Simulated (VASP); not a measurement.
# Ni₃Pt: response to an epitaxial strain

Ni₃Pt, I4/mmm (no. 139), 8 atoms in the cell. PBEsol, relaxations at fixed in-plane lattice; PAW potentials Pt, Ni (PBE set).

## Input

INCAR.step1:
```
SYSTEM = Ni3Pt
PREC = Accurate
ENCUT = 350
EDIFF = 1E-7
ISMEAR = 1
SIGMA = 0.1
LREAL = .False.
LASPH = .True.
NELM = 100
ALGO = Normal
LWAVE = .False.
LCHARG = .False.
ISPIN = 2
MAGMOM = 0 0 1 1 1 1 1 1
LMAXMIX = 4
GGA = PS
IBRION = 2
NSW = 40
ISIF = 3
EDIFFG = -0.01
POTIM = 0.5
KPAR = 8
```

INCAR.step2, as INCAR.step1 but for:
```
+ LATTICE_CONSTRAINTS = .FALSE. .FALSE. .TRUE.
```

KPOINTS:
```
k-points
0
Gamma
  8 8 4
```

POSCAR.step1:
```
Ni3Pt
1.0
    3.6297363800      0.0000000000      0.0000000000
    0.0000000000      3.6297363800      0.0000000000
    0.0000000000      0.0000000000      7.2067712000
Pt Ni
2 6
Direct
    0.0000000000      0.0000000000      0.0000000000
    0.5000000000      0.5000000000      0.5000000000
    0.5000000000      0.5000000000      0.0000000000
    0.5000000000      0.0000000000      0.2500000000
    0.0000000000      0.5000000000      0.2500000000
    0.0000000000      0.0000000000      0.5000000000
    0.0000000000      0.5000000000      0.7500000000
    0.5000000000      0.0000000000      0.7500000000
```

POSCAR.step2:
```
Ni3Pt
1.0
    3.5955822752      0.0000000000      0.0000000000
    0.0000000000      3.5955822752      0.0000000000
    0.0000000000      0.0000000000      7.1811001463
Pt Ni
2 6
Direct
    0.0000000000      0.0000000000      0.0000000000
    0.5000000000      0.5000000000      0.5000000000
    0.5000000000      0.5000000000      0.0000000000
    0.5000000000      0.0000000000      0.2500000000
    0.0000000000      0.5000000000      0.2500000000
    0.0000000000      0.0000000000      0.5000000000
    0.0000000000      0.5000000000      0.7500000000
    0.5000000000      1.0000000000      0.7500000000
```

POSCAR.step3:
```
Ni3Pt
1.0
    3.5236706297      0.0000000000      0.0000000000
    0.0000000000      3.5236706297      0.0000000000
    0.0000000000      0.0000000000      7.1811001463
Pt Ni
2 6
Direct
    0.0000000000      0.0000000000      0.0000000000
    0.5000000000      0.5000000000      0.5000000000
    0.5000000000      0.5000000000      0.0000000000
    0.5000000000      0.0000000000      0.2500000000
    0.0000000000      0.5000000000      0.2500000000
    0.0000000000      0.0000000000      0.5000000000
    0.0000000000      0.5000000000      0.7500000000
    0.5000000000      1.0000000000      0.7500000000
```

POSCAR.step4:
```
Ni3Pt
1.0
    3.5596264524      0.0000000000      0.0000000000
    0.0000000000      3.5596264524      0.0000000000
    0.0000000000      0.0000000000      7.1811001463
Pt Ni
2 6
Direct
    0.0000000000      0.0000000000      0.0000000000
    0.5000000000      0.5000000000      0.5000000000
    0.5000000000      0.5000000000      0.0000000000
    0.5000000000      0.0000000000      0.2500000000
    0.0000000000      0.5000000000      0.2500000000
    0.0000000000      0.0000000000      0.5000000000
    0.0000000000      0.5000000000      0.7500000000
    0.5000000000      1.0000000000      0.7500000000
```

POSCAR.step5:
```
Ni3Pt
1.0
    3.6315380979      0.0000000000      0.0000000000
    0.0000000000      3.6315380979      0.0000000000
    0.0000000000      0.0000000000      7.1811001463
Pt Ni
2 6
Direct
    0.0000000000      0.0000000000      0.0000000000
    0.5000000000      0.5000000000      0.5000000000
    0.5000000000      0.5000000000      0.0000000000
    0.5000000000      0.0000000000      0.2500000000
    0.0000000000      0.5000000000      0.2500000000
    0.0000000000      0.0000000000      0.5000000000
    0.0000000000      0.5000000000      0.7500000000
    0.5000000000      1.0000000000      0.7500000000
```

POSCAR.step6:
```
Ni3Pt
1.0
    3.6674939207      0.0000000000      0.0000000000
    0.0000000000      3.6674939207      0.0000000000
    0.0000000000      0.0000000000      7.1811001463
Pt Ni
2 6
Direct
    0.0000000000      0.0000000000      0.0000000000
    0.5000000000      0.5000000000      0.5000000000
    0.5000000000      0.5000000000      0.0000000000
    0.5000000000      0.0000000000      0.2500000000
    0.0000000000      0.5000000000      0.2500000000
    0.0000000000      0.0000000000      0.5000000000
    0.0000000000      0.5000000000      0.7500000000
    0.5000000000      1.0000000000      0.7500000000
```

Commands (each step's output is kept before the next begins):
```
cat potpaw_PBE.64/Pt/POTCAR potpaw_PBE.64/Ni/POTCAR > POTCAR
cp INCAR.step1 INCAR
cp POSCAR.step1 POSCAR
mpirun -np 8 vasp_std > vasp.out
# POSCAR: the relaxed cell with a and b scaled by 1
cp INCAR.step2 INCAR
cp POSCAR.step2 POSCAR
mpirun -np 8 vasp_std > vasp.out
# POSCAR: the relaxed cell with a and b scaled by 0.98
cp POSCAR.step3 POSCAR
mpirun -np 8 vasp_std > vasp.out
# POSCAR: the relaxed cell with a and b scaled by 0.99
cp POSCAR.step4 POSCAR
mpirun -np 8 vasp_std > vasp.out
# POSCAR: the relaxed cell with a and b scaled by 1.01
cp POSCAR.step5 POSCAR
mpirun -np 8 vasp_std > vasp.out
# POSCAR: the relaxed cell with a and b scaled by 1.02
cp POSCAR.step6 POSCAR
mpirun -np 8 vasp_std > vasp.out
```

## Result

- d ln c / d ln a, c relaxed at each in-plane lattice: -1.17
- Biaxial modulus (GPa): 300

Cells held at set in-plane strains, c relaxed:

| In-plane strain (%) | c (Å) | In-plane stress (GPa, compression positive) | Energy (meV/atom) |
|---|---|---|---|
| -2.0 | 7.3451 | 6.98 | 11.8 |
| -1.0 | 7.2622 | 3.48 | 3.4 |
| 0.0 | 7.1811 | 0.13 | 0.0 |
| 1.0 | 7.0988 | -2.76 | 1.2 |
| 2.0 | 7.0087 | -4.91 | 5.9 |

Limits: a metal's c can move with the k mesh, which wasn't varied here.

VASP 6.6.1 took 877 s on 8 cores (Intel Xeon Platinum 8375C @ 2.90GHz (Ice Lake)), a shared host.
